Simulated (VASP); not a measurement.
# AgB2 (P6/mmm) in VASP: notebook

One crystal, AgB2, is run at these levels: r2SCAN; tasks: single point.

Everything below comes from runs of VASP 6.6.1. Logs are shortened: lines on timing, memory, paths and dates and some standing lists are left out, and cuts for length are marked.

## (1) The structure

Symmetry: P6/mmm, No. 191, hexagonal system. Conventional cell: a = 3.000 Å, b = 3.000 Å, c = 3.240 Å, α = 90.00°, β = 90.00°, γ = 120.00°. Around Ag (site symmetry 6/mmm) lie 12 B at 2.37 Å. B (site symmetry -6m2) has 3 B at 1.73 Å as nearest neighbours.

## (2) Single point, r2SCAN

The input, INCAR:

```
SYSTEM = AgB2
PREC = Accurate
ENCUT = 460
EDIFF = 1E-6
ISMEAR = 0
SIGMA = 0.05
LREAL = .False.
LASPH = .True.
NELM = 100
ALGO = Normal
ISIF = 2
LWAVE = .False.
LCHARG = .False.
METAGGA = R2SCAN
LMIXTAU = .True.
ADDGRID = .False.
```

The input, KPOINTS:

```
regular mesh
0
Gamma
  6 6 5
  0 0 0
```

The input, POSCAR:

```
AgB2
1.0
    3.0000000000      0.0000000000      0.0000000000
   -1.5000000000      2.5980762114      0.0000000000
    0.0000000000      0.0000000000      3.2400000000
Ag B
1 2
Direct
    0.0172000000      0.0014340000     -0.0107780000
    0.6537670000      0.3220700000      0.4709270000
    0.3421410000      0.7037590000      0.5156140000
```

Potentials or basis: VASP PAW PBE potentials, release 64 (Ag, B).

The run is started by

```console
$ cat potpaw_PBE.64/Ag/POTCAR potpaw_PBE.64/B/POTCAR > POTCAR
$ mpirun -np 1 vasp_std > vasp.out
```

OUTCAR:

```text
SYSTEM = AgB2
   PREC = Accurate
   ENCUT = 460
   EDIFF = 1E-6
   ISMEAR = 0
   LREAL = .False.
   LASPH = .True.
   NELM = 100
   ISIF = 2
   METAGGA = R2SCAN

 Found     92 irreducible k-points:

 Following reciprocal coordinates:
            Coordinates               Weight
  0.000000  0.000000  0.000000      1.000000
  0.166667 -0.000000  0.000000      2.000000
  0.000000  0.166667  0.000000      2.000000
 -0.166667  0.166667  0.000000      2.000000
  0.333333  0.000000  0.000000      2.000000
  0.000000  0.333333  0.000000      2.000000
   k-points           NKPTS =     92   k-points in BZ     NKDIM =     92   number of bands    NBANDS=     12
   number of dos      NEDOS =    301   number of ions     NIONS =      3
   total plane-waves  NPLWV =  13824
   dimension x,y,z NGX =    24 NGY =   24 NGZ =   24
   dimension x,y,z NGXF=    48 NGYF=   48 NGZF=   48
   ions per type =               1   2
   NGX,Y,Z   is equivalent  to a cutoff of  13.30, 13.30, 12.31 a.u.
   NGXF,Y,Z  is equivalent  to a cutoff of  26.60, 26.60, 24.63 a.u.
 SYSTEM =  AgB2
   PREC   = accura    normal or accurate (medium, high low for compatibility)
   ISTART =      0    job   : 0-new  1-cont  2-samecut
   ICHARG =      2    charge: 1-file 2-atom 10-const
   ISPIN  =      1    spin polarized calculation?
   LNONCOLLINEAR =      F non collinear calculations
   LSORBIT =      F    spin-orbit coupling
   LASPH  =      T    aspherical Exc in radial PAW
   ENCUT  =  460.0 eV  33.81 Ry    5.81 a.u.   5.25  5.25  5.67*2*pi/ulx,y,z
   NELM   =    100;   NELMIN=  2; NELMDL= -5     # of ELM steps
   EDIFF  = 0.1E-05   stopping-criterion for ELM
   LREAL  =      F    real-space projection
   EDIFFG = 0.1E-04   stopping-criterion for IOM
   NSW    =      0    number of steps for IOM
   IBRION =     -1    ionic relax: 0-MD 1-quasi-New 2-CG
   NFREE  =      0    steps in history (QN), initial steepest desc. (CG)
   ISIF   =      2    stress and relaxation
   ISYM   =      2    0-nonsym 1-usesym 2-fastsym
   POTIM  = 0.5000    time-step for ionic-motion
   TEBEG  =    0.0;   TEEND  =   0.0 temperature during run
   PSTRESS=    0.0 pullay stress
   NELECT =      17.0000    total number of electrons
   NUPDOWN=      -1.0000    fix difference up-down
   EMIN   =  10.00;   EMAX   =-10.00  energy-range for DOS
   EFERMI =   0.00;   METHOD = LEGACY
   ISMEAR =     0;   SIGMA  =   0.05  broadening in eV -4-tet -1-fermi 0-gaus
   EFERMI_NEDOS =   21; number of points for ismear=-14 and -15
   IALGO  =     38    algorithm
   IMIX   =      4    mixing-type and parameters
     AMIX     =   0.40;   BMIX     =  1.00
     AMIX_MAG =   1.60;   BMIX_MAG =  1.00
  volume/ion in A,a.u.               =       8.42        56.81
  Fermi-wavevector in a.u.,A,eV,Ry     =   1.434779  2.711340 28.008838  2.058591
  Thomas-Fermi vector in A             =   2.554150
   LORBIT       =      0    0 simple, 1 ext, 2 COOP (PROOUT), +10 PAW based schemes
   METAGGA = R2SCAN    functional components
   LHFCALC =     F    Hartree Fock is set to
   AEXX    =    0.0000 exact exchange contribution
   IVDW    =     0    specifies the selected vdW correction
   LEPSILON=     F    determine dielectric tensor
   LRPA    =     F    only Hartree local field effects (RPA)
 non-spin polarized calculation
 Gauss-broadening in eV      SIGMA  =   0.05
  energy-cutoff  :      460.00
  volume of cell :       25.25
 maximum number of plane-waves:       579
 NGX is ok and might be reduce to    24
   NGX = 11   NGY = 11   NGZ = 11

 number of electron      17.0000003 magnetization

 Free energy of the ion-electron system (eV)
  ---------------------------------------------------
  ext. energy  EPLUGINS =         0.00000000
  ---------------------------------------------------
  free energy    TOTEN  =       -32.97648475 eV

  energy without entropy =      -32.97513220  energy(sigma->0) =      -32.97580848

 E-fermi :  10.8888     XC(G=0): -14.2500

 val. band max:       10.8836967078   @ k =  -0.1667   0.1667   0.4000
 cond. band min:      10.9549454128   @ k =  -0.1667   0.0000   0.4000
 fundamental gap:      0.0712487050
 Fermi energy:        10.8888345128

 k-point     1 :       0.0000    0.0000    0.0000
  band No.  band energies     occupation
      1      -4.4612      2.00000
      2       3.2744      2.00000
      3       3.6474      2.00000
      4       3.8386      2.00000
      5       5.2792      2.00000
      6       5.4323      2.00000
      7       7.4125      2.00000
      8      11.0104      0.00058
      9      12.7247      0.00000
     10      15.4972      0.00000
     11      16.4270      0.00000
     12      17.5545      0.00000

 k-point     2 :       0.1667   -0.0000    0.0000
  band No.  band energies     occupation
      1      -3.8988      2.00000
      2       3.2927      2.00000
      3       3.4991      2.00000
      4       4.0680      2.00000
      5       4.2916      2.00000
      6       5.3216      2.00000
      7       9.0851      2.00000
      8       9.4587      2.00000
      9      10.6116      2.00000
     10      16.0764      0.00000
     11      16.9429      0.00000
     12      19.8162      0.00000

 k-point     3 :       0.0000    0.1667    0.0000
  band No.  band energies     occupation
      1      -3.9140      2.00000
      2       3.1820      2.00000
      3       3.4828      2.00000
      4       4.1938      2.00000
      5       4.4563      2.00000
      6       5.2262      2.00000
      7       8.9406      2.00000
      8       9.4490      2.00000
      9      10.7194      2.00000
     10      16.1637      0.00000
     11      17.6594      0.00000
     12      18.6368      0.00000

 k-point     4 :      -0.1667    0.1667    0.0000
  band No.  band energies     occupation
      1      -3.8982      2.00000
      2       3.2921      2.00000
      3       3.5149      2.00000
      4       4.0591      2.00000
      5       4.2804      2.00000
      6       5.3312      2.00000
      7       9.0825      2.00000
      8       9.4874      2.00000
      9      10.5467      2.00000
     10      16.0852      0.00000
     11      16.9943      0.00000
     12      19.8283      0.00000

 k-point     5 :       0.3333    0.0000    0.0000
  band No.  band energies     occupation
      1      -2.3121      2.00000
      2       2.1087      2.00000
      3       3.2460      2.00000
      4       3.5667      2.00000
      5       4.9983      2.00000
      6       5.1848      2.00000
      7       7.4457      2.00000
      8       8.3735      2.00000
      9      11.9319      0.00000
     10      15.9769      0.00000
     11      17.1410      0.00000
     12      18.4229      0.00000

 k-point     6 :       0.0000    0.3333    0.0000
  band No.  band energies     occupation
      1      -2.3915      2.00000
      2       2.0059      2.00000
      3       3.4509      2.00000
      4       3.6288      2.00000
      5       4.9951      2.00000
      6       5.1850      2.00000
      7       7.4573      2.00000
      8       8.6129      2.00000
      9      11.4737      0.00000
     10      15.9876      0.00000
     11      17.4212      0.00000
     12      18.4791      0.00000

 [... further k-points ...]
[... 5 lines left out ...]
  --------------------------------------------------------------------------------------
  -------------------------------------------------------------------------------------
  Total        6.1226752      8.2090227     12.6235555     -0.0532158     -0.0797844     -0.0753183
  in kB      388.4486850    520.8154834    800.8923151     -3.3762361     -5.0618619     -4.7785122
  external PRESSURE =     570.0521612 kB  Pullay stress =       0.0000000 kB

 VOLUME and BASIS-vectors are now :
 -----------------------------------------------------------------------------
  energy-cutoff  :      460.00
  volume of cell :       25.25
      direct lattice vectors                 reciprocal lattice vectors
     3.000000000  0.000000000  0.000000000     0.333333333  0.192450090  0.000000000
    -1.500000000  2.598076211  0.000000000     0.000000000  0.384900179  0.000000000
     0.000000000  0.000000000  3.240000000     0.000000000  0.000000000  0.308641975

 POSITION                                       TOTAL-FORCE (eV/Angst)
 -----------------------------------------------------------------------------------
      0.04945      0.00373      3.20508        -0.320476      0.029187      0.248378
      1.47820      0.83676      1.52580         0.194391      1.738036      1.159126
     -0.02922      1.82842      1.67059         0.126085     -1.767222     -1.407504
 -----------------------------------------------------------------------------------
    total drift:                               -0.000002      0.000072      0.000045

  FREE ENERGIE OF THE ION-ELECTRON SYSTEM (eV)
  ---------------------------------------------------
  free  energy   TOTEN  =       -32.9764847546 eV

  energy  without entropy=      -32.9751321965  energy(sigma->0) =      -32.97580848
```

Wall time 32 s (1 thread of Intel Xeon 6975P-C (Granite Rapids), shared host); peak memory 0.16 GiB.

The run converged, but some of its settings lie outside the range that counts as converged, so its numbers aren't taken as properties of the crystal.

What came out:

| Item | Value |
| --- | --- |
| Free energy | -32.9765 eV |
| Pressure | 57.0 GPa |
| Largest force | 2.263 eV/Å |
| Band gap on the k mesh | none (metal or under the smearing width) |

Caveat: the k mesh is coarse (spacing up to 0.40 Å⁻¹), so the values aren't converged; the PAW data sets were made with another functional, which shifts forces and pressure a little.

## (3) Single point, r2SCAN

Changes to INCAR since step 2:

```diff
@@ -4,3 +4,3 @@
 EDIFF = 1E-6
-ISMEAR = 0
+ISMEAR = -5
 SIGMA = 0.05
```

KPOINTS is that of step 2.

The input, POSCAR:

```
AgB2
1.0
    3.0000000000      0.0000000000      0.0000000000
   -1.5000000000      2.5980762114      0.0000000000
    0.0000000000      0.0000000000      3.2400000000
Ag B
1 2
Direct
    0.0000000000      0.0000000000      0.0000000000
    0.6666666667      0.3333333333      0.5000000000
    0.3333333333      0.6666666667      0.5000000000
```

Potentials or basis: VASP PAW PBE potentials, release 64 (Ag, B).

The run is started by

```console
$ cat potpaw_PBE.64/Ag/POTCAR potpaw_PBE.64/B/POTCAR > POTCAR
$ mpirun -np 1 vasp_std > vasp.out
```

Run time: 13 s. Hardware: 1 thread of Intel Xeon 6975P-C (Granite Rapids), shared host; peak memory 0.14 GiB.

The run converged, but some of its settings lie outside the range that counts as converged, so its numbers aren't taken as properties of the crystal.

Results:

```yaml
Free_energy: -33.1734 eV
Pressure: 53.6 GPa
Band_gap_on_the_k_mesh: none (metal or under the smearing width)
```

Caveat: the k mesh is coarse (spacing up to 0.40 Å⁻¹), so the values aren't converged; the pressure on the cell as given is tens of GPa; the PAW data sets were made with another functional, which shifts forces and pressure a little; tetrahedron occupations give inexact forces and stress in metals.
